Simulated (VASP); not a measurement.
# LaGdBr2O2 (P4mm) in VASP: single point with PBEsol+U

Aim: the single point of LaGdBr2O2 with PBEsol+U.

Program: VASP 6.6.1. These are calculated values, not measurements. Logs are shortened: lines on timing, memory, paths and dates and some standing lists are left out, and cuts for length are marked.

### 1 The cell of the first run

The structure is tetragonal, space group P4mm (No. 99). The conventional cell has a = 3.981 Å, b = 3.981 Å, c = 7.737 Å, α = 90.00°, β = 90.00°, γ = 90.00°. Br (site symmetry 4mm) has 4 La at 3.21 Å and 4 O at 3.42 Å and 8 Br at 3.62 to 3.98 Å and 2 Gd at 3.85 to 3.89 Å within 4.2 Å. Br (site symmetry 4mm) has 4 Gd at 3.22 Å and 4 O at 3.33 Å and 8 Br at 3.62 to 3.98 Å and 2 La at 3.81 to 3.92 Å within 4.2 Å. Gd (site symmetry 4mm) has 4 O at 2.28 Å within 3.0 Å. Within 3.3 Å of La (site symmetry 4mm) lie 4 O at 2.35 Å and 4 Br at 3.21 Å. Within 3.0 Å of O (site symmetry 2mm) lie 2 Gd at 2.28 Å and 2 La at 2.35 Å and 4 O at 2.82 Å.

### 2 Single point, PBEsol+U, collinear spin, ferromagnetic start

INCAR

```
PREC = Accurate
ENCUT = 520
EDIFF = 1E-6
ISMEAR = 0
SIGMA = 0.02
LREAL = F
LASPH = T
NELM = 150
ALGO = Normal
ISIF = 2
LWAVE = F
LCHARG = F
ISPIN = 2
MAGMOM = 0 0 7.53 0 0 0
LORBIT = 11
LMAXMIX = 6
LDAU = T
LDAUTYPE = 2
LDAUL = -1 3 -1 -1
LDAUU = 0 3 0 0
LDAUJ = 0 0 0 0
LDAUPRINT = 1
GGA = PS
NBANDS = 40
```

KPOINTS

```
regular mesh
0
Gamma
  6 6 4
```

POSCAR

```
LaGdBr2O2
1.0
    3.9813506511      0.0000000000      0.0000000000
    0.0000000000      3.9813506511      0.0000000000
    0.0000000000      0.0000000000      7.7368645045
Br Gd La O
2 1 1 2
Direct
    0.5000000000      0.5000000000      0.6455907580
    0.0000000000      0.0000000000      0.3507322262
    0.5000000000      0.5000000000      0.1483214547
    0.0000000000      0.0000000000      0.8438081425
    0.5000000000      0.0000000000      0.0057742093
    0.0000000000      0.5000000000      0.0057742093
```

Potentials or basis: VASP PAW PBE potentials, release 64 (Br, Gd, La, O).

The run is started by

```sh
$ cat potpaw_PBE.64/Br/POTCAR potpaw_PBE.64/Gd/POTCAR potpaw_PBE.64/La/POTCAR potpaw_PBE.64/O/POTCAR > POTCAR
$ mpirun -np 1 vasp_std > vasp.out
```

OUTCAR:

```text
PREC = Accurate
   ENCUT = 520
   EDIFF = 1E-6
   ISMEAR = 0
   LREAL = F
   LASPH = T
   NELM = 150
   ISIF = 2
   ISPIN = 2
   LORBIT = 11
   GGA = PS

 ion  position               nearest neighbor table
   1  0.500  0.500  0.646-   4 3.21   4 3.21   4 3.21   4 3.21
   2  0.000  0.000  0.351-
   3  0.500  0.500  0.148-   5 2.28   6 2.28   5 2.28   6 2.28
   4  0.000  0.000  0.844-   5 2.35   6 2.35   6 2.35   5 2.35   1 3.21   1 3.21   1 3.21   1 3.21

   5  0.500  0.000  0.006-   3 2.28   3 2.28   4 2.35   4 2.35
   6  0.000  0.500  0.006-   3 2.28   3 2.28   4 2.35   4 2.35

  LATTYP: Found a simple tetragonal cell.
 ALAT       =     3.9813506511
 C/A-ratio  =     1.9432763357

  Lattice vectors:

 A1 = (   3.9813506511,   0.0000000000,   0.0000000000)
 A2 = (   0.0000000000,   3.9813506511,   0.0000000000)
 A3 = (   0.0000000000,   0.0000000000,   7.7368645045)

Analysis of symmetry for initial positions (statically):
=====================================================================
 Subroutine PRICEL returns:
 Original cell was already a primitive cell.

 Routine SETGRP: Setting up the symmetry group for a
 simple tetragonal supercell.

 Subroutine GETGRP returns: Found  8 space group operations
 (whereof  8 operations were pure point group operations)
 out of a pool of 16 trial point group operations.

The static configuration has the point symmetry C_4v.

Analysis of symmetry for dynamics (positions and initial velocities):
=====================================================================
 Subroutine PRICEL returns:
 Original cell was already a primitive cell.

 Routine SETGRP: Setting up the symmetry group for a
 simple tetragonal supercell.

 Subroutine GETGRP returns: Found  8 space group operations
 (whereof  8 operations were pure point group operations)
 out of a pool of 16 trial point group operations.

The dynamic configuration has the point symmetry C_4v.

Analysis of structural, dynamic, and magnetic symmetry:
=====================================================================
 Subroutine PRICEL returns:
 Original cell was already a primitive cell.

 Routine SETGRP: Setting up the symmetry group for a
 simple tetragonal supercell.

 Subroutine GETGRP returns: Found  8 space group operations
 (whereof  8 operations were pure point group operations)
 out of a pool of 16 trial point group operations.

The overall configuration has the point symmetry C_4v.

 Subroutine INISYM returns: Found  8 space group operations
 (whereof  8 operations are pure point group operations),
 and found     1 'primitive' translations

----------------------------------------------------------------------------------------

                                     Primitive cell

  volume of cell :     122.6382
[... 149 lines left out ...]
  0.0000  0.0000  0.0000  0.9917  0.0000  0.0000 -0.0000
 -0.0000  0.0000 -0.0000  0.0000  0.9911  0.0000 -0.0007
 -0.0000 -0.0000 -0.0000  0.0000  0.0000  0.9947 -0.0000
 -0.0000 -0.0000 -0.0000 -0.0000 -0.0007 -0.0000  0.9930

spin component  2

  0.0127  0.0000  0.0019  0.0000 -0.0000  0.0000  0.0000
  0.0000  0.0096 -0.0000 -0.0000  0.0000 -0.0000 -0.0000
  0.0019 -0.0000  0.0057  0.0000 -0.0000 -0.0000  0.0000
  0.0000 -0.0000  0.0000  0.0095  0.0000 -0.0000  0.0000
 -0.0000  0.0000 -0.0000  0.0000  0.0057 -0.0000 -0.0019
  0.0000 -0.0000 -0.0000 -0.0000 -0.0000  0.0202 -0.0000
  0.0000 -0.0000  0.0000  0.0000 -0.0019 -0.0000  0.0127

 occupancies and eigenvectors

  o =  0.0052  v =  0.0000  0.0000  0.0000  0.0000  0.0000  0.0000  0.0000 -0.0000  0.0000  0.0000  0.0000 -0.9701  0.0000 -0.2426      0.0000  0.0000  0.0000  0.0000  0.0000  0.0000  0.0000  0.0000  0.0000  0.0000  0.0000  0.0000  0.0000  0.0000
  o =  0.0052  v =  0.0000  0.0000  0.0000  0.0000  0.0000  0.0000  0.0000  0.2426 -0.0000 -0.9701  0.0000 -0.0000 -0.0000 -0.0000      0.0000  0.0000  0.0000  0.0000  0.0000  0.0000  0.0000  0.0000  0.0000  0.0000  0.0000  0.0000  0.0000  0.0000
  o =  0.0095  v =  0.0000  0.0000  0.0000  0.0000  0.0000  0.0000  0.0000 -0.0000  0.0000  0.0000  1.0000  0.0000  0.0000 -0.0000      0.0000  0.0000  0.0000  0.0000  0.0000  0.0000  0.0000  0.0000  0.0000  0.0000  0.0000  0.0000  0.0000  0.0000
  o =  0.0096  v =  0.0000  0.0000  0.0000  0.0000  0.0000  0.0000  0.0000 -0.0000 -1.0000  0.0000  0.0000 -0.0000  0.0000  0.0000      0.0000  0.0000  0.0000  0.0000  0.0000  0.0000  0.0000  0.0000  0.0000  0.0000  0.0000  0.0000  0.0000  0.0000
  o =  0.0132  v =  0.0000  0.0000  0.0000  0.0000  0.0000  0.0000  0.0000 -0.9701  0.0000 -0.2426 -0.0000 -0.0000  0.0000  0.0000      0.0000  0.0000  0.0000  0.0000  0.0000  0.0000  0.0000  0.0000  0.0000  0.0000  0.0000  0.0000  0.0000  0.0000
  o =  0.0132  v =  0.0000  0.0000  0.0000  0.0000  0.0000  0.0000  0.0000 -0.0000 -0.0000 -0.0000 -0.0000  0.2426 -0.0000 -0.9701      0.0000  0.0000  0.0000  0.0000  0.0000  0.0000  0.0000  0.0000  0.0000  0.0000  0.0000  0.0000  0.0000  0.0000
  o =  0.0202  v =  0.0000  0.0000  0.0000  0.0000  0.0000  0.0000  0.0000  0.0000  0.0000 -0.0000 -0.0000  0.0000  1.0000 -0.0000      0.0000  0.0000  0.0000  0.0000  0.0000  0.0000  0.0000  0.0000  0.0000  0.0000  0.0000  0.0000  0.0000  0.0000
  o =  0.9909  v =  0.3188 -0.0000 -0.9478 -0.0000  0.0000 -0.0000 -0.0000  0.0000  0.0000  0.0000  0.0000  0.0000  0.0000  0.0000      0.0000  0.0000  0.0000  0.0000  0.0000  0.0000  0.0000  0.0000  0.0000  0.0000  0.0000  0.0000  0.0000  0.0000
  o =  0.9909  v = -0.0000 -0.0000  0.0000  0.0000 -0.9478 -0.0000 -0.3188  0.0000  0.0000  0.0000  0.0000  0.0000  0.0000  0.0000      0.0000  0.0000  0.0000  0.0000  0.0000  0.0000  0.0000  0.0000  0.0000  0.0000  0.0000  0.0000  0.0000  0.0000
  o =  0.9917  v = -0.0000  0.0000 -0.0000  1.0000  0.0000 -0.0000 -0.0000  0.0000  0.0000  0.0000  0.0000  0.0000  0.0000  0.0000      0.0000  0.0000  0.0000  0.0000  0.0000  0.0000  0.0000  0.0000  0.0000  0.0000  0.0000  0.0000  0.0000  0.0000
  o =  0.9922  v = -0.0000 -1.0000  0.0000  0.0000  0.0000 -0.0000 -0.0000  0.0000  0.0000  0.0000  0.0000  0.0000  0.0000  0.0000      0.0000  0.0000  0.0000  0.0000  0.0000  0.0000  0.0000  0.0000  0.0000  0.0000  0.0000  0.0000  0.0000  0.0000
  o =  0.9932  v =  0.0000 -0.0000 -0.0000  0.0000 -0.3188 -0.0000  0.9478  0.0000  0.0000  0.0000  0.0000  0.0000  0.0000  0.0000      0.0000  0.0000  0.0000  0.0000  0.0000  0.0000  0.0000  0.0000  0.0000  0.0000  0.0000  0.0000  0.0000  0.0000
  o =  0.9932  v = -0.9478  0.0000 -0.3188 -0.0000  0.0000  0.0000  0.0000  0.0000  0.0000  0.0000  0.0000  0.0000  0.0000  0.0000      0.0000  0.0000  0.0000  0.0000  0.0000  0.0000  0.0000  0.0000  0.0000  0.0000  0.0000  0.0000  0.0000  0.0000
  o =  0.9947  v =  0.0000 -0.0000 -0.0000  0.0000 -0.0000  1.0000  0.0000  0.0000  0.0000  0.0000  0.0000  0.0000  0.0000  0.0000      0.0000  0.0000  0.0000  0.0000  0.0000  0.0000  0.0000  0.0000  0.0000  0.0000  0.0000  0.0000  0.0000  0.0000

 number of electron      54.9999981 magnetization       6.9999958

 Free energy of the ion-electron system (eV)
  ---------------------------------------------------
  ext. energy  EPLUGINS =         0.00000000
  ---------------------------------------------------
  free energy    TOTEN  =       -49.19507846 eV

  energy without entropy =      -49.19507846  energy(sigma->0) =      -49.19507846

 E-fermi :   3.2444     XC(G=0): -10.2398

 val. band max:        3.0620452759   @ k =   0.0000   0.0000   0.0000
 cond. band min:       6.7878804252   @ k =   0.0000   0.0000   0.0000
 fundamental gap:      3.7258351492
 Fermi energy:         3.2443604336

 spin component 1

 k-point     1 :       0.0000    0.0000    0.0000
  band No.  band energies     occupation
      1     -39.9019      1.00000
      2     -26.8964      1.00000
      3     -17.6853      1.00000
      4     -17.2500      1.00000
      5     -17.2500      1.00000
      6     -13.5637      1.00000
[... 2009 lines left out ...]
     38       8.3725      0.00000
     39       8.5984      0.00000

 [... further k-points ...]

 [bands above 39 left out]

------------------------ aborting loop because EDIFF is reached ----------------------------------------

  FORCE on cell =-STRESS in cart. coord.  units (eV):
  Direction    XX          YY          ZZ          XY          YZ          ZX
  --------------------------------------------------------------------------------------
  -------------------------------------------------------------------------------------
  Total       -0.0046817     -0.0046817     -0.0503173      0.0000000     -0.0000000      0.0000000
  in kB       -0.0611631     -0.0611631     -0.6573578      0.0000000     -0.0000000      0.0000000
  external PRESSURE =      -0.2598946 kB  Pullay stress =       0.0000000 kB

 VOLUME and BASIS-vectors are now :
 -----------------------------------------------------------------------------
  energy-cutoff  :      520.00
  volume of cell :      122.64
      direct lattice vectors                 reciprocal lattice vectors
     3.981350651  0.000000000  0.000000000     0.251171044  0.000000000  0.000000000
     0.000000000  3.981350651  0.000000000     0.000000000  0.251171044  0.000000000
     0.000000000  0.000000000  7.736864504     0.000000000  0.000000000  0.129251326

 POSITION                                       TOTAL-FORCE (eV/Angst)
 -----------------------------------------------------------------------------------
      1.99068      1.99068      4.99485         0.000000     -0.000000     -0.004252
      0.00000      0.00000      2.71357         0.000000     -0.000000      0.003135
      1.99068      1.99068      1.14754         0.000000     -0.000000      0.055316
      0.00000      0.00000      6.52843         0.000000     -0.000000      0.005002
      1.99068      0.00000      0.04467         0.000000      0.000000     -0.029600
      0.00000      1.99068      0.04467         0.000000     -0.000000     -0.029600
 -----------------------------------------------------------------------------------
    total drift:                                0.000000      0.000000      0.009130

  FREE ENERGIE OF THE ION-ELECTRON SYSTEM (eV)
  ---------------------------------------------------
  free  energy   TOTEN  =       -49.1950784581 eV

  energy  without entropy=      -49.1950784581  energy(sigma->0) =      -49.19507846

 total charge

# of ion       s       p       d       f       tot
--------------------------------------------------
    1        1.601   3.271   0.010   0.000   4.882
    2        1.600   3.257   0.009   0.000   4.866
    3        2.022   5.623   0.477   7.014  15.136
    4        2.039   5.668   0.671   0.249   8.627
    5        1.561   3.471   0.000   0.000   5.032
    6        1.561   3.471   0.000   0.000   5.032
--------------------------------------------------
tot         10.385  24.760   1.168   7.263  43.576

 magnetization (x)

# of ion       s       p       d       f       tot
--------------------------------------------------
    1        0.000   0.000   0.000   0.000   0.000
    2       -0.000  -0.008   0.000   0.000  -0.008
    3       -0.006  -0.078   0.043   6.865   6.825
    4       -0.000  -0.000  -0.001   0.002   0.000
    5       -0.001  -0.007   0.000   0.000  -0.009
    6       -0.001  -0.007   0.000   0.000  -0.009
--------------------------------------------------
tot         -0.008  -0.101   0.042   6.867   6.799
```

Wall time 11 min (1 thread of Intel Xeon Platinum 8375C at 2.90GHz (Ice Lake), shared host); peak memory 0.46 GiB.

What came out:

| Item | Value |
| --- | --- |
| Free energy | -49.1951 eV |
| Pressure | 0.0 GPa |
| Largest force | 0.055 eV/Å |
| Band gap on the k mesh | 3.73 eV |
| Net moment | 7.00 μB per cell |
| Site moments | Br +0.00, -0.01; Gd +6.83; La +0.00; O -0.01 μB |
| Valence electrons inside the program's atomic spheres | Br 4.88, 4.87; Gd 15.14; La 8.63; O 5.03 |

Forces on the atoms (eV/Å):
```
Br   0.000  0.000 -0.004
Br   0.000  0.000  0.003
Gd   0.000  0.000  0.055
La   0.000  0.000  0.005
O    0.000  0.000 -0.030
O    0.000  0.000 -0.030
```

Eigenvalues of the final occupation matrices:
| site | spin | trace | eigenvalues |
| --- | --- | --- | --- |
| site 3 f | 1 | 6.95 | 0.99 0.99 0.99 0.99 0.99 0.99 0.99 |
| site 3 f | 2 | 0.08 | 0.01 0.01 0.01 0.01 0.01 0.01 0.02 |

Caveat: the PAW data sets were made with another functional, which shifts forces and pressure a little; spin-orbit coupling is left out, which moves the levels of the heavy elements; a cell with one magnetic atom can't hold antiferromagnetic order, which such compounds often take. A k mesh can miss the band edges.
